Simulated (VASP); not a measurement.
# Au2S (Pn-3m) in VASP: a series of runs

Runs on Au2S. Level: PBEsol. Tasks: relaxation of cell and atoms.

Everything below comes from runs of VASP 6.6.1. Logs are shortened: lines on timing, memory, paths and dates and some standing lists are left out, and cuts for length are marked.

## 1. The cell of the first run

Symmetry: Pn-3m, No. 224, cubic system. Conventional cell: a = 5.021 Å, b = 5.021 Å, c = 5.021 Å, α = 90.00°, β = 90.00°, γ = 90.00°. S (site symmetry -43m) has 4 Au at 2.17 Å within 2.9 Å. Within 2.9 Å of Au (site symmetry -3m) lie 2 S at 2.17 Å.

## 2. Relaxation of cell and atoms, PBEsol

INCAR

```
PREC = Accurate
ENCUT = 600
EDIFF = 1E-6
ISMEAR = 0
SIGMA = 0.1
LREAL = False
LASPH = True
NELM = 60
ALGO = Normal
ISIF = 3
LWAVE = False
LCHARG = False
GGA = PS
IBRION = 2
NSW = 100
EDIFFG = -0.05
```

KPOINTS

```
Automatic mesh
0
Gamma
  4 4 4
```

POSCAR

```
Au2S
1.0
    5.0205700000      0.0000000000      0.0000000000
    0.0000000000      5.0205700000      0.0000000000
    0.0000000000      0.0000000000      5.0205700000
S Au
2 4
Direct
    0.0000000000      0.0000000000      0.0000000000
    0.5000000000      0.5000000000      0.5000000000
    0.2500000000      0.2500000000      0.2500000000
    0.2500000000      0.7500000000      0.7500000000
    0.7500000000      0.7500000000      0.2500000000
    0.7500000000      0.2500000000      0.7500000000
```

Potentials or basis: VASP PAW PBE potentials, release 64 (S, Au).

Started as:

```
$ cat potpaw_PBE.64/S/POTCAR potpaw_PBE.64/Au/POTCAR > POTCAR
$ mpirun -np 1 vasp_std > vasp.out
```

OUTCAR:

```text
PREC = Accurate
   ENCUT = 600
   EDIFF = 1E-6
   ISMEAR = 0
   LREAL = False
   LASPH = True
   NELM = 60
   ISIF = 3
   GGA = PS
   IBRION = 2
   NSW = 100
   EDIFFG = -0.05

 ion  position               nearest neighbor table
   1  0.000  0.000  0.000-   3 2.17   4 2.17   5 2.17   6 2.17
   2  0.500  0.500  0.500-   3 2.17   4 2.17   5 2.17   6 2.17
   3  0.250  0.250  0.250-   1 2.17   2 2.17   4 3.55   5 3.55   6 3.55   4 3.55   6 3.55   4 3.55
                             5 3.55   4 3.55   5 3.55   6 3.55   6 3.55   5 3.55
   4  0.250  0.750  0.750-   1 2.17   2 2.17   3 3.55   5 3.55   6 3.55   3 3.55   5 3.55   3 3.55
                             6 3.55   3 3.55   5 3.55   6 3.55   5 3.55   6 3.55
   5  0.750  0.750  0.250-   1 2.17   2 2.17   3 3.55   4 3.55   6 3.55   4 3.55   6 3.55   3 3.55
                             6 3.55   6 3.55   3 3.55   4 3.55   4 3.55   3 3.55
   6  0.750  0.250  0.750-   1 2.17   2 2.17   3 3.55   4 3.55   5 3.55   3 3.55   5 3.55   4 3.55
                             5 3.55   5 3.55   3 3.55   4 3.55   3 3.55   4 3.55

  LATTYP: Found a simple cubic cell.
 ALAT       =     5.0205700000

  Lattice vectors:

 A1 = (   5.0205700000,   0.0000000000,   0.0000000000)
 A2 = (   0.0000000000,   5.0205700000,   0.0000000000)
 A3 = (   0.0000000000,   0.0000000000,   5.0205700000)

Analysis of symmetry for initial positions (statically):
=====================================================================
 Subroutine PRICEL returns:
 Original cell was already a primitive cell.

 Routine SETGRP: Setting up the symmetry group for a
 simple cubic supercell.

 Subroutine GETGRP returns: Found 48 space group operations
 (whereof 24 operations were pure point group operations)
 out of a pool of 48 trial point group operations.

The static configuration has the point symmetry T_d .
 The point group associated with its full space group is O_h .

Analysis of symmetry for dynamics (positions and initial velocities):
=====================================================================
 Subroutine PRICEL returns:
 Original cell was already a primitive cell.

 Routine SETGRP: Setting up the symmetry group for a
 simple cubic supercell.

 Subroutine GETGRP returns: Found 48 space group operations
 (whereof 24 operations were pure point group operations)
 out of a pool of 48 trial point group operations.

The dynamic configuration has the point symmetry T_d .
 The point group associated with its full space group is O_h .

 Subroutine INISYM returns: Found 48 space group operations
 (whereof 24 operations are pure point group operations),
 and found     1 'primitive' translations

----------------------------------------------------------------------------------------

                                     Primitive cell

  volume of cell :     126.5491

  direct lattice vectors                    reciprocal lattice vectors
     5.020570000  0.000000000  0.000000000     0.199180571  0.000000000  0.000000000
     0.000000000  5.020570000  0.000000000     0.000000000  0.199180571  0.000000000
     0.000000000  0.000000000  5.020570000     0.000000000  0.000000000  0.199180571

  length of vectors
     5.020570000  5.020570000  5.020570000     0.199180571  0.199180571  0.199180571

  position of ions in fractional coordinates (direct lattice)
     0.000000000  0.000000000  0.000000000
     0.500000000  0.500000000  0.500000000
     0.250000000  0.250000000  0.250000000
     0.250000000  0.750000000  0.750000000
     0.750000000  0.750000000  0.250000000
     0.750000000  0.250000000  0.750000000

  ion indices of the primitive-cell ions
   primitive index   ion index
                 1           1
                 2           2
                 3           3
                 4           4
                 5           5
                 6           6

----------------------------------------------------------------------------------------

 KPOINTS: Automatic mesh

Automatic generation of k-mesh.
 Grid dimensions read from file:
 generate k-points for:    4    4    4

 Generating k-lattice:

  Cartesian coordinates                     Fractional coordinates (reciprocal lattice)
     0.049795143  0.000000000  0.000000000     0.250000000  0.000000000  0.000000000
     0.000000000  0.049795143  0.000000000     0.000000000  0.250000000  0.000000000
     0.000000000  0.000000000  0.049795143     0.000000000  0.000000000  0.250000000

  Length of vectors
     0.049795143  0.049795143  0.049795143

  Shift w.r.t. Gamma in fractional coordinates (k-lattice)
     0.000000000  0.000000000  0.000000000

 Subroutine IBZKPT returns following result:
 ===========================================

 Found     10 irreducible k-points:

 Following reciprocal coordinates:
            Coordinates               Weight
  0.000000  0.000000  0.000000      1.000000
  0.250000  0.000000  0.000000      6.000000
  0.500000  0.000000  0.000000      3.000000
  0.250000  0.250000  0.000000     12.000000
  0.500000  0.250000  0.000000     12.000000
  0.500000  0.500000  0.000000      3.000000
  0.250000  0.250000  0.250000      8.000000
  0.500000  0.250000  0.250000     12.000000
  0.500000  0.500000  0.250000      6.000000
  0.500000  0.500000  0.500000      1.000000
   k-points           NKPTS =     10   k-points in BZ     NKDIM =     10   number of bands    NBANDS=     33
   number of dos      NEDOS =    301   number of ions     NIONS =      6
   total plane-waves  NPLWV =  64000
   dimension x,y,z NGX =    40 NGY =   40 NGZ =   40
   dimension x,y,z NGXF=    80 NGYF=   80 NGZF=   80
   ions per type =               2   4
   NGX,Y,Z   is equivalent  to a cutoff of  13.25, 13.25, 13.25 a.u.
   NGXF,Y,Z  is equivalent  to a cutoff of  26.49, 26.49, 26.49 a.u.
 SYSTEM =  unknown system
   PREC   = accura    normal or accurate (medium, high low for compatibility)
   ISTART =      0    job   : 0-new  1-cont  2-samecut
   ICHARG =      2    charge: 1-file 2-atom 10-const
   ISPIN  =      1    spin polarized calculation?
   LNONCOLLINEAR =      F non collinear calculations
   LSORBIT =      F    spin-orbit coupling
   LASPH  =      T    aspherical Exc in radial PAW
   ENCUT  =  600.0 eV  44.10 Ry    6.64 a.u.  10.03 10.03 10.03*2*pi/ulx,y,z
   NELM   =     60;   NELMIN=  2; NELMDL= -5     # of ELM steps
   EDIFF  = 0.1E-05   stopping-criterion for ELM
   LREAL  =      F    real-space projection
   EDIFFG = -.5E-01   stopping-criterion for IOM
   NSW    =    100    number of steps for IOM
   IBRION =      2    ionic relax: 0-MD 1-quasi-New 2-CG
   NFREE  =      1    steps in history (QN), initial steepest desc. (CG)
   ISIF   =      3    stress and relaxation
   ISYM   =      2    0-nonsym 1-usesym 2-fastsym
   POTIM  = 0.5000    time-step for ionic-motion
   TEBEG  =    0.0;   TEEND  =   0.0 temperature during run
   PSTRESS=    0.0 pullay stress
   NELECT =      56.0000    total number of electrons
   NUPDOWN=      -1.0000    fix difference up-down
   EMIN   =  10.00;   EMAX   =-10.00  energy-range for DOS
   EFERMI =   0.00;   METHOD = LEGACY
   ISMEAR =     0;   SIGMA  =   0.10  broadening in eV -4-tet -1-fermi 0-gaus
   EFERMI_NEDOS =   21; number of points for ismear=-14 and -15
   IALGO  =     38    algorithm
   IMIX   =      4    mixing-type and parameters
     AMIX     =   0.40;   BMIX     =  1.00
     AMIX_MAG =   1.60;   BMIX_MAG =  1.00
  volume/ion in A,a.u.               =      21.09       142.33
  Fermi-wavevector in a.u.,A,eV,Ry     =   1.247530  2.357491 21.175185  1.556332
  Thomas-Fermi vector in A             =   2.381658
   LORBIT       =      0    0 simple, 1 ext, 2 COOP (PROOUT), +10 PAW based schemes
   GGA     = PS    functional components
   LHFCALC =     F    Hartree Fock is set to
   AEXX    =    0.0000 exact exchange contribution
   IVDW    =     0    specifies the selected vdW correction
   LEPSILON=     F    determine dielectric tensor
   LRPA    =     F    only Hartree local field effects (RPA)
 conjugate gradient relaxation of ions
 non-spin polarized calculation
 Gauss-broadening in eV      SIGMA  =   0.10
  energy-cutoff  :      600.00
  volume of cell :      126.55
 maximum number of plane-waves:      4260
   NGX = 21   NGY = 21   NGZ = 21

--------------------------------------- Ionic step        1  -------------------------------------------

 number of electron      56.0000022 magnetization

 Free energy of the ion-electron system (eV)
  ---------------------------------------------------
  ext. energy  EPLUGINS =         0.00000000
  ---------------------------------------------------
  free energy    TOTEN  =       -23.72701801 eV

  energy without entropy =      -23.72701801  energy(sigma->0) =      -23.72701801

 E-fermi :   5.5686     XC(G=0): -10.6776

 val. band max:        5.0661476697   @ k =   0.0000   0.0000   0.0000
 cond. band min:       6.3829976054   @ k =   0.0000   0.0000   0.0000
 fundamental gap:      1.3168499357
 Fermi energy:         5.5686264354

 k-point     1 :       0.0000    0.0000    0.0000
  band No.  band energies     occupation
      1     -10.2566      2.00000
      2      -8.2803      2.00000
      3      -2.9362      2.00000
      4      -2.9362      2.00000
      5      -2.9362      2.00000
      6       0.3688      2.00000
[... 778 lines left out ...]
 POSITION                                       TOTAL-FORCE (eV/Angst)
 -----------------------------------------------------------------------------------
      0.00000      5.47881      0.00000        -0.000000      0.000000      0.000000
      2.73940      2.73940      2.73940        -0.000000      0.000000      0.000000
      1.36970      1.36970      1.36970         0.000000     -0.000000      0.000000
      1.36970      4.10911      4.10911         0.000000     -0.000000      0.000000
      4.10911      4.10911      1.36970        -0.000000      0.000000      0.000000
      4.10911      1.36970      4.10911         0.000000     -0.000000     -0.000000
 -----------------------------------------------------------------------------------
    total drift:                                0.000000     -0.000000     -0.000000

  FREE ENERGIE OF THE ION-ELECTRON SYSTEM (eV)
  ---------------------------------------------------
  free  energy   TOTEN  =       -23.8089753315 eV

  energy  without entropy=      -23.8089753315  energy(sigma->0) =      -23.80897533

--------------------------------------- Ionic step        3  -------------------------------------------

 number of electron      56.0000017 magnetization

 Free energy of the ion-electron system (eV)
  ---------------------------------------------------
  ext. energy  EPLUGINS =         0.00000000
  ---------------------------------------------------
  free energy    TOTEN  =       -24.39750947 eV

  energy without entropy =      -24.39750947  energy(sigma->0) =      -24.39750947

 E-fermi :   3.9179     XC(G=0): -10.0084

 val. band max:        3.4767457957   @ k =   0.0000   0.0000   0.0000
 cond. band min:       5.4292188842   @ k =   0.0000   0.0000   0.0000
 fundamental gap:      1.9524730885
 Fermi energy:         3.9178787828

 k-point     1 :       0.0000    0.0000    0.0000
  band No.  band energies     occupation
      1     -10.7934      2.00000
      2      -9.3420      2.00000
      3      -3.4150      2.00000
      4      -3.4150      2.00000
      5      -3.4150      2.00000
      6      -0.3006      2.00000
[... 371 lines left out ...]
 POSITION                                       TOTAL-FORCE (eV/Angst)
 -----------------------------------------------------------------------------------
      0.00000      0.00000      0.00000        -0.000000     -0.000000     -0.000000
      2.62031      2.62031      2.62031        -0.000000      0.000000     -0.000000
      1.31016      1.31016      1.31016        -0.000000      0.000000      0.000000
      1.31016      3.93047      3.93047         0.000000      0.000000      0.000000
      3.93047      3.93047      1.31016         0.000000     -0.000000     -0.000000
      3.93047      1.31016      3.93047        -0.000000     -0.000000      0.000000
 -----------------------------------------------------------------------------------
    total drift:                                0.000000     -0.000000     -0.000000

  FREE ENERGIE OF THE ION-ELECTRON SYSTEM (eV)
  ---------------------------------------------------
  free  energy   TOTEN  =       -24.3975094699 eV

  energy  without entropy=      -24.3975094699  energy(sigma->0) =      -24.39750947

 reached required accuracy - stopping structural energy minimisation
```

Wall time 80 s (1 thread of Intel Xeon Platinum 8488C (Sapphire Rapids), shared host); peak memory 0.26 GiB.

What came out:

```
Free energy                           : -24.3975 eV
Relaxed volume                        : 23.99 Å³/atom
Relaxed cell                          : a = 5.241 Å, b = 5.241 Å, c = 5.241 Å, α = 90.00°, β = 90.00°, γ = 90.00°
Space group after relaxing (to 0.1 Å) : Pn-3m (No. 224)
Energy gained by relaxing             : 111.7 meV/atom
Ionic steps                           : 3
Pressure after relaxing               : -0.2 GPa
Band gap on the k mesh                : 1.95 eV
```

Step by step:
```csv
step,energy change (eV),largest force (eV/Å),pressure (GPa),volume (Å³)
1,0.0000,0.0000,14.37,126.55
2,-0.0820,0.0000,-7.80,164.46
3,-0.6705,0.0000,-0.22,143.93
```

Final structure:
```xyz
6
Lattice="5.2406 0.0000 0.0000 0.0000 5.2406 0.0000 0.0000 0.0000 5.2406" Properties=species:S:1:pos:R:3 pbc="T T T"
S     0.0000    0.0000    0.0000
S     2.6203    2.6203    2.6203
Au    1.3102    1.3102    1.3102
Au    1.3102    3.9305    3.9305
Au    3.9305    3.9305    1.3102
Au    3.9305    1.3102    3.9305
```

Caveat: the PAW data sets were made with another functional, which shifts forces and pressure a little; spin-orbit coupling is left out, which moves the levels of the heavy elements.

(Continued in part 2 of 2.)
